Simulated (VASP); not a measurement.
# SnClF (Pm) in VASP: single point with PBEsol

Aim: the single point of SnClF with PBEsol.

Everything below comes from runs of VASP 6.6.1. Logs are shortened: lines on timing, memory, paths and dates and some standing lists are left out, and cuts for length are marked.

**1. The cell of the first run**

The structure is monoclinic, space group Pm (No. 6). The conventional cell has a = 3.971 Å, b = 3.971 Å, c = 7.242 Å, α = 90.00°, β = 90.00°, γ = 90.00°. Sn (site symmetry m) has 4 F at 2.46 to 2.54 Å and 5 Cl at 2.95 to 3.20 Å within 3.3 Å. Within 3.3 Å of Sn (site symmetry m) lie 4 F at 2.48 Å and 5 Cl at 3.00 to 3.24 Å. Cl (site symmetry m) has 6 Sn at 2.95 to 4.00 Å and 4 F at 3.21 Å and 8 Cl at 3.56 to 3.97 Å within 4.1 Å. Cl (site symmetry m) has 6 Sn at 3.00 to 4.04 Å and 4 F at 3.21 Å and 8 Cl at 3.56 to 3.97 Å within 4.1 Å. Within 3.3 Å of F (site symmetry m) lie 4 Sn at 2.46 to 2.54 Å and 4 F at 2.81 Å and 4 Cl at 3.21 Å. Within 3.3 Å of F (site symmetry m) lie 4 Sn at 2.48 to 2.50 Å and 4 F at 2.81 Å and 4 Cl at 3.21 Å.

**2. Single point, PBEsol (atom 1 (Sn) moved -0.060 Å towards its neighbour atom 5 (F) at 2.475 Å)**

INCAR

```
  PREC = Accurate
  ENCUT = 520
  EDIFF = 1E-6
  ISMEAR = 0
  SIGMA = 0.05
  LREAL = False
  LASPH = True
  NELM = 100
  ALGO = Normal
  ISIF = 2
  LWAVE = False
  LCHARG = False
  GGA = PS
  NBANDS = 37
```

KPOINTS

```
Automatic mesh
0
Gamma
  8 8 4
```

POSCAR

```
SnClF
1.0
    3.9712586655      0.0000000000      0.0000000000
    0.0000000000      3.9712586655      0.0000000000
    0.0000000000      0.0000000000      7.2420017858
Sn Cl F
2 2 2
Direct
    0.0121202045      0.5000000000      0.7909926259
    0.5000000000      0.0000000000      0.2040608555
    0.5000000000      0.0000000000      0.6512405411
    0.0000000000      0.5000000000      0.3487594589
    0.5000000000      0.5000000000      0.0000000000
    0.0000000000      0.0000000000      0.0000000000
```

Potentials or basis: VASP PAW PBE potentials, release 64 (Sn_d, Cl, F).

Started as:

```
$ cat potpaw_PBE.64/Sn_d/POTCAR potpaw_PBE.64/Cl/POTCAR potpaw_PBE.64/F/POTCAR > POTCAR
$ mpirun -np 1 vasp_std > vasp.out
```

OUTCAR:

```text
PREC = Accurate
   ENCUT = 520
   EDIFF = 1E-6
   ISMEAR = 0
   LREAL = False
   LASPH = True
   NELM = 100
   ISIF = 2
   GGA = PS

 ion  position               nearest neighbor table
   1  0.012  0.500  0.791-   5 2.46   6 2.50   6 2.50   5 2.54   3 2.95   3 2.95   3 3.02   3 3.02
                             4 3.20
   2  0.500  0.000  0.204-   5 2.48   6 2.48   5 2.48   6 2.48   4 3.00   4 3.00   4 3.00   4 3.00

   3  0.500  0.000  0.651-   1 2.95   1 2.95   1 3.02   1 3.02
   4  0.000  0.500  0.349-   2 3.00   2 3.00   2 3.00   2 3.00   1 3.20
   5  0.500  0.500  0.000-   1 2.46   2 2.48   2 2.48   1 2.54
   6  0.000  0.000  0.000-   2 2.48   2 2.48   1 2.50   1 2.50

  LATTYP: Found a simple tetragonal cell.
 ALAT       =     3.9712586655
 C/A-ratio  =     1.8236036471

  Lattice vectors:

 A1 = (   3.9712586655,   0.0000000000,   0.0000000000)
 A2 = (   0.0000000000,   3.9712586655,   0.0000000000)
 A3 = (   0.0000000000,   0.0000000000,   7.2420017858)

Analysis of symmetry for initial positions (statically):
=====================================================================
 Subroutine PRICEL returns:
 Original cell was already a primitive cell.

 Routine SETGRP: Setting up the symmetry group for a
 simple tetragonal supercell.

 Subroutine GETGRP returns: Found  2 space group operations
 (whereof  2 operations were pure point group operations)
 out of a pool of 16 trial point group operations.

The static configuration has the point symmetry C_1h.

Analysis of symmetry for dynamics (positions and initial velocities):
=====================================================================
 Subroutine PRICEL returns:
 Original cell was already a primitive cell.

 Routine SETGRP: Setting up the symmetry group for a
 simple tetragonal supercell.

 Subroutine GETGRP returns: Found  2 space group operations
 (whereof  2 operations were pure point group operations)
 out of a pool of 16 trial point group operations.

The dynamic configuration has the point symmetry C_1h.

 Subroutine INISYM returns: Found  2 space group operations
 (whereof  2 operations are pure point group operations),
 and found     1 'primitive' translations

----------------------------------------------------------------------------------------

                                     Primitive cell

[... 99 lines left out ...]
   LREAL  =      F    real-space projection
   EDIFFG = 0.1E-04   stopping-criterion for IOM
   NSW    =      0    number of steps for IOM
   IBRION =     -1    ionic relax: 0-MD 1-quasi-New 2-CG
   NFREE  =      0    steps in history (QN), initial steepest desc. (CG)
   ISIF   =      2    stress and relaxation
   ISYM   =      2    0-nonsym 1-usesym 2-fastsym
   POTIM  = 0.5000    time-step for ionic-motion
   TEBEG  =    0.0;   TEEND  =   0.0 temperature during run
   PSTRESS=    0.0 pullay stress
   NELECT =      56.0000    total number of electrons
   NUPDOWN=      -1.0000    fix difference up-down
   EMIN   =  10.00;   EMAX   =-10.00  energy-range for DOS
   EFERMI =   0.00;   METHOD = LEGACY
   ISMEAR =     0;   SIGMA  =   0.05  broadening in eV -4-tet -1-fermi 0-gaus
   EFERMI_NEDOS =   21; number of points for ismear=-14 and -15
   IALGO  =     38    algorithm
   IMIX   =      4    mixing-type and parameters
     AMIX     =   0.40;   BMIX     =  1.00
     AMIX_MAG =   1.60;   BMIX_MAG =  1.00
  volume/ion in A,a.u.               =      19.04       128.46
  Fermi-wavevector in a.u.,A,eV,Ry     =   1.290920  2.439484 22.673746  1.666473
  Thomas-Fermi vector in A             =   2.422721
   LORBIT       =      0    0 simple, 1 ext, 2 COOP (PROOUT), +10 PAW based schemes
   GGA     = PS    functional components
   LHFCALC =     F    Hartree Fock is set to
   AEXX    =    0.0000 exact exchange contribution
   IVDW    =     0    specifies the selected vdW correction
   LEPSILON=     F    determine dielectric tensor
   LRPA    =     F    only Hartree local field effects (RPA)
 non-spin polarized calculation
 Gauss-broadening in eV      SIGMA  =   0.05
  energy-cutoff  :      520.00
  volume of cell :      114.21
 maximum number of plane-waves:      3114
 NGX is ok and might be reduce to    30
   NGX = 15   NGY = 15   NGZ = 27

 number of electron      55.9999980 magnetization

 Free energy of the ion-electron system (eV)
  ---------------------------------------------------
  ext. energy  EPLUGINS =         0.00000000
  ---------------------------------------------------
  free energy    TOTEN  =       -26.15866068 eV

  energy without entropy =      -26.15866068  energy(sigma->0) =      -26.15866068

 E-fermi :   4.3701     XC(G=0): -10.1067

 val. band max:        4.1222507023   @ k =   0.3750   0.0000   0.5000
 cond. band min:       6.4436190339   @ k =   0.0000   0.0000   0.5000
 fundamental gap:      2.3213683316
 Fermi energy:         4.3701008290

 k-point     1 :       0.0000    0.0000    0.0000
  band No.  band energies     occupation
      1     -18.5777      2.00000
      2     -18.1008      2.00000
      3     -16.2672      2.00000
      4     -16.2596      2.00000
      5     -16.2547      2.00000
      6     -16.2533      2.00000
[... 949 lines left out ...]
     36      13.0985      0.00000
     37      14.1079      0.00000

 [... further k-points ...]

------------------------ aborting loop because EDIFF is reached ----------------------------------------

  FORCE on cell =-STRESS in cart. coord.  units (eV):
  Direction    XX          YY          ZZ          XY          YZ          ZX
  --------------------------------------------------------------------------------------
  -------------------------------------------------------------------------------------
  Total       -0.1547637     -0.1602489     -0.3355283      0.0000000      0.0000000      0.0199825
  in kB       -2.1710248     -2.2479702     -4.7067897      0.0000000      0.0000000      0.2803140
  external PRESSURE =      -3.0419282 kB  Pullay stress =       0.0000000 kB

 VOLUME and BASIS-vectors are now :
 -----------------------------------------------------------------------------
  energy-cutoff  :      520.00
  volume of cell :      114.21
      direct lattice vectors                 reciprocal lattice vectors
     3.971258666  0.000000000  0.000000000     0.251809334  0.000000000  0.000000000
     0.000000000  3.971258666  0.000000000     0.000000000  0.251809334  0.000000000
     0.000000000  0.000000000  7.242001786     0.000000000  0.000000000  0.138083368

 POSITION                                       TOTAL-FORCE (eV/Angst)
 -----------------------------------------------------------------------------------
      0.04813      1.98563      5.72837         0.007758      0.000000      0.166205
      1.98563      0.00000      1.47781         0.007804      0.000000     -0.122602
      1.98563      0.00000      4.71629        -0.007570      0.000000     -0.020721
      0.00000      1.98563      2.52572        -0.000271      0.000000      0.039064
      1.98563      1.98563      0.00000        -0.037435      0.000000     -0.031468
      0.00000      0.00000      0.00000         0.029714      0.000000     -0.030478
 -----------------------------------------------------------------------------------
    total drift:                                0.000256      0.000000     -0.000655

  FREE ENERGIE OF THE ION-ELECTRON SYSTEM (eV)
  ---------------------------------------------------
  free  energy   TOTEN  =       -26.1586606842 eV

  energy  without entropy=      -26.1586606842  energy(sigma->0) =      -26.15866068
```

OSZICAR:

```text
N       E                     dE             d eps       ncg     rms          rms(c)
DAV:   1     0.651052338375E+03    0.65105E+03   -0.26511E+04  7304   0.202E+03
DAV:   2     0.808843452577E+02   -0.57017E+03   -0.54513E+03  6990   0.589E+02
DAV:   3    -0.222550028477E+02   -0.10314E+03   -0.10070E+03  7764   0.193E+02
DAV:   4    -0.277603504731E+02   -0.55053E+01   -0.54730E+01  7573   0.486E+01
DAV:   5    -0.279171651791E+02   -0.15681E+00   -0.15677E+00  8184   0.900E+00    0.851E+00
DAV:   6    -0.262106387956E+02    0.17065E+01   -0.55820E+00  8974   0.171E+01    0.408E+00
DAV:   7    -0.261751848702E+02    0.35454E-01   -0.66136E-01  7402   0.421E+00    0.243E+00
DAV:   8    -0.261608804137E+02    0.14304E-01   -0.14903E-01  8316   0.231E+00    0.642E-01
DAV:   9    -0.261580226242E+02    0.28578E-02   -0.20694E-02  9458   0.124E+00    0.263E-01
DAV:  10    -0.261585206187E+02   -0.49799E-03   -0.57613E-03  8148   0.533E-01    0.737E-02
DAV:  11    -0.261586248609E+02   -0.10424E-03   -0.26202E-04  8833   0.109E-01    0.416E-02
DAV:  12    -0.261586628460E+02   -0.37985E-04   -0.69062E-05  7492   0.505E-02    0.111E-02
DAV:  13    -0.261586607751E+02    0.20709E-05   -0.10836E-05  8315   0.238E-02    0.312E-03
DAV:  14    -0.261586606842E+02    0.90857E-07   -0.10956E-06  5268   0.756E-03
   1 F= -.26158661E+02 E0= -.26158661E+02  d E =-.927430E-14
```

Run time: 5.8 min. Hardware: 1 thread of Intel Xeon Platinum 8488C (Sapphire Rapids), shared host; peak memory 0.42 GiB.

Results:

| Quantity | Value |
| --- | --- |
| Free energy | -26.1587 eV |
| Pressure | -0.3 GPa |
| Largest force | 0.166 eV/Å |
| Band gap on the k mesh | 2.32 eV (least direct gap 2.76 eV) |

Forces in eV/Å, atoms in the order of the input:
```
Sn   0.008  0.000  0.166
Sn   0.008  0.000 -0.123
Cl  -0.008  0.000 -0.021
Cl   0.000  0.000  0.039
F   -0.037  0.000 -0.031
F    0.030  0.000 -0.030
```

Stress tensor (GPa, compression positive):
```
-0.22  0.00  0.03
 0.00 -0.22  0.00
 0.03  0.00 -0.47
```

Caveat: the cell differs from its parent crystal (atom 1 (Sn) moved -0.060 Å towards its neighbour atom 5 (F) at 2.475 Å); the PAW data sets were made with another functional, which shifts forces and pressure a little; spin-orbit coupling is left out, which moves the levels of the heavy elements.
